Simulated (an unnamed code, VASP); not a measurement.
# TaS2 in two plane-wave programs

Aim: how closely do two programs agree when they are given the same cell, functional and k mesh? The cell is taken from a series of runs on this material, whose earlier steps may have relaxed, scaled, displaced or heated it; both programs get it as it stands.

Method: plane waves, with VASP 6.6.1 beside it; PBEsol, in the unnamed code.

## Step 1: Starting point

Symmetry: R3m, No. 160, trigonal system. Conventional cell: a = 3.294 Å, b = 3.294 Å, c = 18.443 Å, α = 90.00°, β = 90.00°, γ = 120.00°. Ta has 6 S at 2.46 Å nearest. Nearest to S lie 3 Ta at 2.46 Å. S has 3 Ta at 2.46 Å nearest. Farther neighbours and most contacts between anions are not listed.

## Step 2: unnamed code: relaxation of cell and atoms, PBEsol

The unnamed code runs on its default PAW (the set named soft_2) files.

The relaxed volume is the usual yardstick between codes: in a stiff, nearly cubic crystal its relative difference is about their pressure difference at one cell divided by the bulk modulus.

input.yaml

```yaml
crystal:
  lattice:
    - [1.6468979763, 0.9508369899, 6.1476971222]
    - [-1.6468979763, 0.9508369899, 6.1476971222]
    - [0.0, -1.9016739799, 6.1476971222]
  atoms:
    - { symbol: Ta, position: [0.8332911572, 0.8332911572, 0.8332911572] }
    - { symbol: S, position: [0.4153091471, 0.4153091471, 0.4153091471] }
    - { symbol: S, position: [0.5843996958, 0.5843996958, 0.5843996958] }
kpoints:
  mp_grid: { grid: [18, 18, 18] }
hamiltonian:
  xc: pbesol
scf:
  occupations: { method: methfessel_paxton, width: 0.2 }
output:
  forces: true
  stress: true
  eigenvalues: true
relax:
  adjacent_minimum: "off"
  f_tol: 0.001
  max_steps: 60
  cell: { stress_tol: 0.01 }
```

On the command line:

```bash
> dft run input.yaml --threads 8 --pin off --max-ram 14336MiB --backend cpu --events-out ev --progress --plain --runs-dir out
```

Numbers of over 12 decimals in the logs are rounded to 6 here.

Log:

```text
basis.fft_grid_basis auto: the FFT boxes are laid along the combinations [[1, 0, -1], [0, 1, -1], [0, 0, 1]] of the cell's own vectors, 3.294, 3.294 and 6.435 Å long. The dense box has 24×24×45 points. Along the cell's own vectors, as sized, it would have 45×45×45, 3.52 times as many. Of the 6 symmetry operations that the crystal satisfies within crystal.symmetry.tolerance (time reversal apart; of a slab, those that  [...]
Engine: dft, aarch64-unknown-linux-gnu
Pseudopotentials: kind: paw
Pseudopotential: Ta, paw, valence charge 13, recommended cutoff 420 eV (normal), Ta.paw
Pseudopotential: S, paw, valence charge 6, recommended cutoff 420 eV (normal), S.paw
Functional definition: PBEsol
  exchange = pbesol_x
  correlation = pbesol_c
Crystal: 3 atoms, lattice volume = 57.761 Å³
Basis set: ecut = 420 eV, 1137 PW (Γ), FFT grids on a1−a3, a2−a3, a3, exchange–correlation on 48×48×90 points (8 copies of the dense FFT grid, shifted against one another)
Bands: 17, of which v1, the nominal top of the filled ones, is band 13 counted from 1 (12 counted from 0)
Symmetry: 6 space group operations
Space group: R3m (ITA 160), of the structure as read, at distance tolerance 3.9e-5 Å
k-points: 580 of 5832 (time reversal used)
Non-local potential: Ta, projectors of the file, l = 0: 3, l = 1: 2, l = 2: 2, l = 3: 1
Non-local potential: S, projectors of the file, l = 0: 2, l = 1: 2, l = 2: 2
PAW form: soft (Blöchl's): semilocal exchange-correlation on the pseudo side does not see the compensation charge
PAW frozen core: Ta, regenerated for the run's functional, and the local potential with it (the file was generated under x = pbe(κ = 0.804, μ = 0.219515), c = pbe(β = 0.066725))
PAW frozen core: S, regenerated for the run's functional, and the local potential with it (the file was generated under x = pbe(κ = 0.804, μ = 0.219515), c = pbe(β = 0.066725))
PAW one-centre angular grid: Ta, 590 points (default); XC on 64 Gauss nodes
PAW one-centre angular grid: S, 110 points (default); XC on 64 Gauss nodes
Initial density: superposition of atomic densities (neutral atoms: chi_scale 0, normalization atom), corrected by the library's trained network
Initial wavefunctions: pseudopotential atomic-orbital guess
Functional: x = pbesol(κ = 0.804, μ = 0.123457), c = pbesol(β = 0.046)
SCF iter   1: F=—  HF=-11579.643292 eV  |F-HF|=—  |Δ(HF+E_count)|=         —  Δρ=6.18e-3  dr2=3.55e-2  ethr=1.77e-3  ⟨swp⟩=5.0  Hψ=52991  notcnv=0
preconditioner: auto → LDOS  [metal: Δε(μ)=0.006 eV  Ē_g=8.798 eV  σ=0.200 eV  W_gap=0.03  n_scr=16 (ndim 8)  ℏωp=20.1 eV  f_vac=0.015  D(μ)=2.40/eV (n_scr^D=22)  β→1.0]
SCF iter   2: F=—  HF=-11579.640518 eV  |F-HF|=—  |Δ(HF+E_count)|=   2.77e-3  S|Δr|=    0.00e0  Δρ=1.87e-3  dr2=1.12e-3  ethr=1.42e-4  ⟨swp⟩=2.6  Hψ=19502  notcnv=0
SCF iter   3: F=—  HF=-11579.640445 eV  |F-HF|=—  |Δ(HF+E_count)|=   7.23e-5  S|Δr|=    0.00e0  Δρ=6.31e-4  dr2=5.68e-4  ethr=4.50e-6  ⟨swp⟩=2.0  Hψ=14773  notcnv=0
SCF iter   4: F=—  HF=-11579.640340 eV  |F-HF|=—  |Δ(HF+E_count)|=   1.06e-4  S|Δr|=    0.00e0  Δρ=1.29e-4  dr2=7.78e-6  ethr=2.27e-6  ⟨swp⟩=2.4  Hψ=13848  notcnv=0
SCF iter   5: F=—  HF=-11579.640346 eV  |F-HF|=—  |Δ(HF+E_count)|=   6.77e-6  S|Δr|=    0.00e0  Δρ=4.12e-5  dr2=1.63e-6  ethr=3.11e-8  ⟨swp⟩=2.1  Hψ=14903  notcnv=0
SCF iter   6: F=-11579.640346 eV  HF=-11579.640346 eV  |F-HF|=3.94e-8  |Δ(HF+E_count)|=   3.15e-7  S|Δr|=    0.00e0  Δρ=1.16e-5  dr2=7.87e-8  ethr=4.00e-10  ⟨swp⟩=5.0  Hψ=51645  notcnv=0
SCF 1 converged in 6 iterations: F = -11579.640346 eV  dr2 = 7.87e-8
  greatest PAW one-centre occupation: 1.000 electrons in one spin orbital (limit 2), on the Ta atom at site 0 (counted from 0), in its partial waves of l = 0
relax step   1: F+E_penalty+E_count = -11579.64034612 eV  Δ(F+E_penalty+E_count) = +0.000e0 eV  max|allowed force component| = 5.757e-3 eV/Å  Δτ_max = 0.0000 Å  P = -0.015 GPa  Ω = 57.761 Å³  (6 SCF iters, dr2 threshold 1.00e-7 eV, accepted)
[...]
relax step   2: F+E_penalty+E_count = -11579.64034945 eV  Δ(F+E_penalty+E_count) = -3.331e-6 eV  max|allowed force component| = 5.033e-3 eV/Å  Δτ_max = 0.0009 Å  P = +0.013 GPa  Ω = 57.719 Å³  energy of the carried Pulay correction = +6.340e-6 eV  (5 SCF iters, dr2 threshold 2.07e-9 eV, rejected (line search))
[...]
relax step   3: F+E_penalty+E_count = -11579.64035097 eV  Δ(F+E_penalty+E_count) = -4.846e-6 eV  max|allowed force component| = 8.088e-4 eV/Å  Δτ_max = 0.0004 Å  P = +0.000 GPa  Ω = 57.742 Å³  energy of the carried Pulay correction = +2.893e-6 eV  (7 SCF iters, accepted)
[...]
relax step   4: F+E_penalty+E_count = -11579.64034781 eV  Δ(F+E_penalty+E_count) = +3.157e-6 eV  max|allowed force component| = 8.089e-4 eV/Å  Δτ_max = 0.0000 Å  P = +0.000 GPa  Ω = 57.742 Å³  stress off target by 1.20e-3 GPa  SCF on the basis re-selected at this cell (its energy is not comparable with the rows above)  (6 SCF iters)
basis re-selected at this cell: Δ(F+E_penalty+E_count) = +3.157e-6 eV, ΔP = -0.000 GPa vs the last step (what re-selecting the basis moved, of the pressure what is left beyond the Pulay correction that the steps carried, after the strain that the cell walked since its last selection, with what the two solves' SCF thresholds leave and, on support functions, any second-order correction that the steps lacked; it is no m [...]
SCF converged after 6 iterations
Stability not checked: this state was not tested for a lower state beside it, because cold or Methfessel-Paxton smearing, or corrected tetrahedra, fill the levels in a way that the test cannot read (fill_not_monotonic; see scf.lower_state_search)
Free energy (F): -11579.640348 eV
Harris-Foulkes:  -11579.640348 eV  (|F-HF|=1.82e-12)
Internal energy: -11579.637425 eV  (E = F + TS)
E sigma→0 (E₀):  -11579.639617 eV
Entropy (-TS):   -0.002923 eV (-0.974 meV/atom)
Fermi energy:    9.533242 eV
--- Per-component energies (eV) ---
  E_band       = -191.230532
  E_kinetic    = 580.937538
  E_local      = -1470.628705  (includes V_loc(G=0)·N_el)
  E_nonlocal   = 74.368905
  E_hartree    = 564.580208
  E_xc         = -410.027559
  E_vxc        = -379.574199  (∫ρ·V_xc dr)
  E_paw        = -9441.034844  (= ΣΔE_a)
  E_vpaw       = -125.494627  (= ΣTr[D̂ρ^β])
  E_aug_tail   = 0.000147  (compensation charges beyond the density's cutoff)
  E_ewald      = -1478.170660
  E_core_change = 0.337545  (= ΣΔE_core)
  E_smearing   = -0.002923  (= −TS)
  E_closure    = 0.000000  (closes the sum)
  Σ components = -11579.640348   (vs F -11579.640348, Δ=0.00e0)
--- Forces (eV/Å), atoms counted from 1 ---
  atom   1  Ta     0.00000000     0.00000000    -0.00080895
  atom   2  S      0.00000000    -0.00000000     0.00037237
  atom   3  S      0.00000000    -0.00000000     0.00043658
  max |Σ_I F_I| component: 1.55e-9 eV/Å
--- Stress (GPa, compression-positive) ---
        0.001059       0.000000      -0.000000
        0.000000       0.001059       0.000000
       -0.000000       0.000000      -0.001201
  P = ⅓ Tr σ = 0.0003 GPa (0.003 kbar)
--- Band table (eV; the first three rows and the last of 580) ---
  k-point 0: bands = [... 9 lower, 8.2809, 8.2809, 9.2210, 10.1283, 12.8443, 12.8443, 13.0912, 13.0912]
  k-point 1: bands = [... 9 lower, 8.1122, 8.2021, 9.2452, 10.1329, 12.8315, 12.9340, 12.9583, 13.0725]
  k-point 2: bands = [... 9 lower, 7.7197, 7.9929, 9.2216, 10.1058, 12.6226, 12.9206, 12.9711, 13.2284]
  k-point 579: bands = [... 9 lower, 7.1187, 8.3344, 8.3344, 11.1714, 12.8949, 12.8949, 12.9783, 12.9783]
--- Relaxed structure (3 steps of the walk, 2 accepted, 1 SCFs on fresh bases) ---
  F+E_penalty+E_count = -11579.64034781 eV   max|allowed force component| = 8.089e-4 eV/Å   (the final SCF, on the basis selected at the relaxed cell)
  cell:  # Å, volume = 57.7421 Å³
    - [1.646723, 0.950736, 6.146974]
    - [-1.646723, 0.950736, 6.146974]
    - [0, -1.901471, 6.146974]
  atoms:
    - { symbol: Ta, position: [0.833283, 0.833283, 0.833283] }
    - { symbol: S, position: [0.415294, 0.415294, 0.415294] }
    - { symbol: S, position: [0.584422, 0.584422, 0.584422] }
```

The job ended after 33 s (8 threads of Arm Neoverse V1, shared host; peak memory 0.97 GiB).

Reading the cycles: dr2 is the Hartree energy of the density residual (eV), the measure of convergence; HF is the Harris–Foulkes estimate of the energy, which meets the free energy F at convergence.

## Step 3: VASP: relaxation of cell and atoms, PBEsol

The same cell, functional, mesh and smearing now go to VASP, with its own data sets.

Lines of VASP's logs that name or quote its potential files are left out.

INCAR

```
SYSTEM = TaS2
PREC = Accurate
ENCUT = 500
EDIFF = 1E-07
NELM = 120
ISMEAR = 1
SIGMA = 0.2
LREAL = .FALSE.
ALGO = Normal
GGA = PS
NBANDS = 17
LASPH = .TRUE.
LORBIT = 11
LWAVE = .FALSE.
LCHARG = .FALSE.
ISIF = 3
IBRION = 2
NSW = 80
EDIFFG = -0.005
GGA_COMPAT = .FALSE.
NELMIN = 4
KPAR = 2
```

POSCAR

```
TaS2
1.0
    1.6468980000      0.9508370000      6.1476970000
   -1.6468980000      0.9508370000      6.1476970000
    0.0000000000     -1.9016740000      6.1476970000
Ta S
1 2
Direct
    0.8332911766      0.8332911766      0.8332911766
    0.4153091800      0.4153091800      0.4153091800
    0.5843997083      0.5843997083      0.5843997083
```

KPOINTS

```
Automatic mesh
0
Gamma
18 18 18
0 0 0
```

PAW data sets: Ta_pv and S (PBE family, release 64).

On the command line:

```bash
> mpirun -np 2 vasp_std
```

Log:

```text
[banner, memory and clock lines left out]
running    2 mpi-ranks, on    1 nodes
 distrk:  each k-point on    1 cores,    2 groups
 distr:  one band on    1 cores,    1 groups

 POSCAR found type information on POSCAR TaS
 POSCAR found :  2 types and       3 ions
|                                                                             |
|               ----> ADVICE to this user running VASP <----                  |
|                                                                             |
|     You enforced a specific xc type in the INCAR file but a different       |
|     [... a line on the potential file left out ...]
|     I HOPE YOU KNOW WHAT YOU ARE DOING!                                     |
|                                                                             |

 LDA part: xc-table for (Slater+PW92), standard interpolation
 POSCAR, INCAR and KPOINTS ok, starting setup
 FFT: planning ... GRIDC
 FFT: planning ... GRID_SOFT
 FFT: planning ... GRID
 WAVECAR not read
 entering main loop
       N       E                     dE             d eps       ncg     rms          rms(c)
DAV:   1     0.148776952322E+03    0.14878E+03   -0.11686E+04 19720   0.120E+03
DAV:   2    -0.195540017963E+02   -0.16833E+03   -0.16573E+03 25417   0.297E+02
DAV:   3    -0.259777883817E+02   -0.64238E+01   -0.63745E+01 25893   0.566E+01
DAV:   4    -0.260502465996E+02   -0.72458E-01   -0.72385E-01 25646   0.651E+00
DAV:   5    -0.260515203517E+02   -0.12738E-02   -0.12736E-02 25603   0.841E-01    0.202E+01
DAV:   6    -0.247853388819E+02    0.12662E+01   -0.54256E+00 23672   0.144E+01    0.102E+01
DAV:   7    -0.246604358359E+02    0.12490E+00   -0.79331E-01 21442   0.509E+00    0.409E+00
DAV:   8    -0.246446950645E+02    0.15741E-01   -0.15494E-01 25397   0.253E+00    0.106E+00
DAV:   9    -0.246419475141E+02    0.27476E-02   -0.67386E-03 24051   0.604E-01    0.486E-01
DAV:  10    -0.246415011696E+02    0.44634E-03   -0.42630E-03 21796   0.410E-01    0.781E-02
DAV:  11    -0.246415315448E+02   -0.30375E-04   -0.38579E-04 20805   0.124E-01    0.333E-02
DAV:  12    -0.246415451015E+02   -0.13557E-04   -0.51892E-05 24369   0.511E-02    0.148E-02
DAV:  13    -0.246415455768E+02   -0.47528E-06   -0.16541E-05 23214   0.277E-02    0.458E-03
DAV:  14    -0.246415458128E+02   -0.23598E-06   -0.13314E-06 22635   0.830E-03    0.297E-03
DAV:  15    -0.246415458516E+02   -0.38772E-07   -0.85811E-08 17673   0.211E-03
   1 F= -.24641546E+02 E0= -.24640564E+02  d E =-.246415E+02
[...]
2 F= -.24641500E+02 E0= -.24640500E+02  d E =0.459759E-04
[...]
3 F= -.24641565E+02 E0= -.24640577E+02  d E =-.191211E-04
[...]
4 F= -.24641565E+02 E0= -.24640577E+02  d E =-.191532E-04
 curvature:  -0.18 expect dE=-0.962E-06 dE for cont linesearch -0.625E-10
 trial: gam= 0.04620 g(F)=  0.225E-05 g(S)=  0.309E-05 ort = 0.196E-06 (trialstep = 0.872E+00)
 search vector abs. value=  0.559E-05
 bond charge predicted
       N       E                     dE             d eps       ncg     rms          rms(c)
DAV:   1    -0.246415736332E+02   -0.86201E-05   -0.37068E-04 20528   0.164E-01    0.187E-02
DAV:   2    -0.246415690759E+02    0.45573E-05   -0.21116E-05 20731   0.359E-02    0.829E-03
DAV:   3    -0.246415676149E+02    0.14610E-05   -0.33266E-06 25032   0.135E-02    0.260E-03
DAV:   4    -0.246415676889E+02   -0.74032E-07   -0.16157E-07 15600   0.320E-03
   5 F= -.24641568E+02 E0= -.24640579E+02  d E =-.268414E-05
 trial-energy change:   -0.000003  1 .order   -0.000003   -0.000005   -0.000002
 step:   1.3156(harm=  1.3156)  dis= 0.00043  next Energy=   -24.641569 (dE=-0.352E-05)
 reached required accuracy - stopping structural energy minimisation
```

From OUTCAR (step 3):

```text
ion  position               nearest neighbor table
   1  0.833  0.833  0.833-   3 2.46   3 2.46   3 2.46   2 2.46   2 2.46   2 2.46
   2  0.415  0.415  0.415-   1 2.46   1 2.46   1 2.46
   3  0.584  0.584  0.584-   1 2.46   1 2.46   1 2.46

  LATTYP: Found a trigonal (rhomboedric) cell.
 ALAT       =     6.4351023633
 COS(alpha) =     0.8690056759

 Subroutine GETGRP returns: Found  6 space group operations
 (whereof  6 operations were pure point group operations)

The static configuration has the point symmetry C_3v.

 Found    580 irreducible k-points:

   k-points           NKPTS =    580   k-points in BZ     NKDIM =    580   number of bands    NBANDS=     17

   dimension x,y,z NGX =    48 NGY =   48 NGZ =   48
   dimension x,y,z NGXF=    96 NGYF=   96 NGZF=   96

   ENCUT  =  500.0 eV  36.75 Ry    6.06 a.u.  11.73 11.73 11.73*2*pi/ulx,y,z

   NELECT =      23.0000    total number of electrons

 k-points in reciprocal lattice and weights: Automatic mesh
   0.00000000  0.00000000  0.00000000       0.000
   0.05555556  0.00000000 -0.00000000       0.001
   0.11111111  0.00000000 -0.00000000       0.001
   0.16666667  0.00000000 -0.00000000       0.001
   0.22222222  0.00000000 -0.00000000       0.001
   0.27777778  0.00000000  0.00000000       0.001
   0.33333333  0.00000000  0.00000000       0.001
   0.38888889  0.00000000 -0.00000000       0.001
   0.44444444  0.00000000 -0.00000000       0.001
[...]
-0.44444444  0.50000000  0.44444444       0.001
   0.50000000  0.50000000  0.50000000       0.000

 average (electrostatic) potential at core
       1 -37.8316       2 -86.4913       3 -86.4983

 E-fermi :   4.5804

 k-point     1 :       0.0000    0.0000    0.0000
  band No.  band energies     occupation
    ...
      7       2.2021      2.00000
      8       2.2021      2.00000
      9       3.3348      2.00000
     10       3.3348      2.00000
     11       4.2598      2.04585
     12       5.1724     -0.00023
     13       7.8994     -0.00000
     14       7.8994     -0.00000
     15       8.1393     -0.00000
     16       8.1393     -0.00000
    ...

 k-point     2 :       0.0556    0.0000   -0.0000
  band No.  band energies     occupation
    ...
      7       2.0577      2.00000
      8       2.2450      2.00000
      9       3.1653      2.00000
     10       3.2559      2.00000
     11       4.2833      2.05658
     12       5.1766     -0.00021
     13       7.8873     -0.00000
     14       7.9885     -0.00000
     15       8.0079     -0.00000
     16       8.1212     -0.00000
    ...

 k-point     3 :       0.1111    0.0000   -0.0000
  band No.  band energies     occupation
    ...
      7       1.6795      2.00000
      8       2.3688      2.00000
      9       2.7715      2.00000
     10       3.0464      2.00000
     11       4.2577      2.04487
     12       5.1487     -0.00044
     13       7.6724     -0.00000
     14       7.9813     -0.00000
     15       8.0199     -0.00000
     16       8.2823     -0.00000
    ...

  Total       -0.0019352     -0.0019352     -0.0081015      0.0000000      0.0000000      0.0000000
  in kB       -0.0536628     -0.0536628     -0.2246494      0.0000000      0.0000000      0.0000000
  external PRESSURE =      -0.1106584 kB  Pullay stress =       0.0000000 kB

  energy-cutoff  :      500.00
  volume of cell :       57.78
      direct lattice vectors                 reciprocal lattice vectors
     1.646916030  0.950847409  6.149458504     0.303597749  0.175282243  0.054205315
    -1.646916030  0.950847409  6.149458504    -0.303597749  0.175282243  0.054205315
     0.000000000 -1.901694819  6.149458504     0.000000000 -0.350564486  0.054205315

 POSITION                                       TOTAL-FORCE (eV/Angst)
 -----------------------------------------------------------------------------------
      0.00000      0.00000     15.37262         0.000000     -0.000000      0.001528
      0.00000      0.00000      7.66131        -0.000000      0.000000     -0.003742
      0.00000      0.00000     10.78195         0.000000     -0.000000      0.002214
 -----------------------------------------------------------------------------------
    total drift:                                0.000000      0.000000      0.000015

  FREE ENERGIE OF THE ION-ELECTRON SYSTEM (eV)
  ---------------------------------------------------
  free  energy   TOTEN  =       -24.6415676889 eV

  energy  without entropy=      -24.6386010732  energy(sigma->0) =      -24.64057882

 reached required accuracy - stopping structural energy minimisation

 total charge
# of ion       s       p       d       tot
------------------------------------------
    1        0.302   6.224   2.336   8.861
    2        1.347   2.364   0.000   3.711
    3        1.347   2.364   0.000   3.711
--------------------------------------------------
tot          2.995  10.953   2.336  16.284

[... 3 further parts left out ...]
```

CONTCAR:

```
TaS2
   1.00000000000000
     1.6469160297174068    0.9508474094620795    6.1494585043931265
    -1.6469160297174068    0.9508474094620795    6.1494585043931265
     0.0000000000000000   -1.9016948189241589    6.1494585043931265
  Ta              S
     1     2
Direct
     0.8332775156621653    0.8332775156621653    0.8332775156621653
     0.4152835086850034    0.4152835086850034    0.4152835086850034
     0.5844390405528297    0.5844390405528297    0.5844390405528297
```

This run has no spin polarisation. Its electron count is odd, so without a moment it is a metal by construction. The run keeps the 6 symmetry operations of its start, so it cannot find a distortion of lower symmetry.

## Step 4: Comparison

Known differences besides the potentials themselves: the data sets hold 25 valence electrons in the unnamed code (on its default PAW (the set named soft_2) files) and 23 in VASP; the cutoff is 420 eV in the unnamed code and 500 eV in VASP; the unnamed code makes its cores anew for this functional, VASP keeps those of its PBE data sets; the unnamed code adds a Pulay correction to the stress that steers its cell, VASP none. Total energies have different zeros and are not compared.

The two programs side by side:

| quantity | unnamed code | VASP | difference |
| --- | --- | --- | --- |
| volume (Å³) | 57.74 | 57.78 | -0.06 % |
| edge a after relaxation, in the typed setting (Å) | 6.434 | 6.437 | -0.04 % |

## Step 5: Results

```
difference in volume (relaxation of cell and atoms, PBEsol) : -0.064 %
```

In words: The difference in volume is -0.064 % (relaxation of cell and atoms, PBEsol), within the 1.2 % picked in this series as the mark of a large difference, as far as the stopping tolerances let one tell. The data sets hold unlike numbers of valence electrons (25 in the unnamed code and 23 in VASP), so part of the differences may come from the potentials. VASP runs on this material, other cells and data sets included, that failed, so that no pair exists: relaxation of cell and atoms, PBEsol (timeout) and zone-centre phonons, PBEsol (timeout). How closely two codes agree says nothing of how well the functional describes the real material.

[Lines on the potential files, build, host, timing and source positions are cut from VASP's logs without a mark.]

[Logs are printed without paths, hosts, clocks, repeated set-up lines and the standing remarks that a program may print on its own settings, such as how far it seeks lower states.]

[Hosts, paths, dates, database ids (printed as entryN), source tags and the programs' standing remarks are cut or masked in the printed files.]

[VASP runs that did not converge can be left out without a line of their own.]
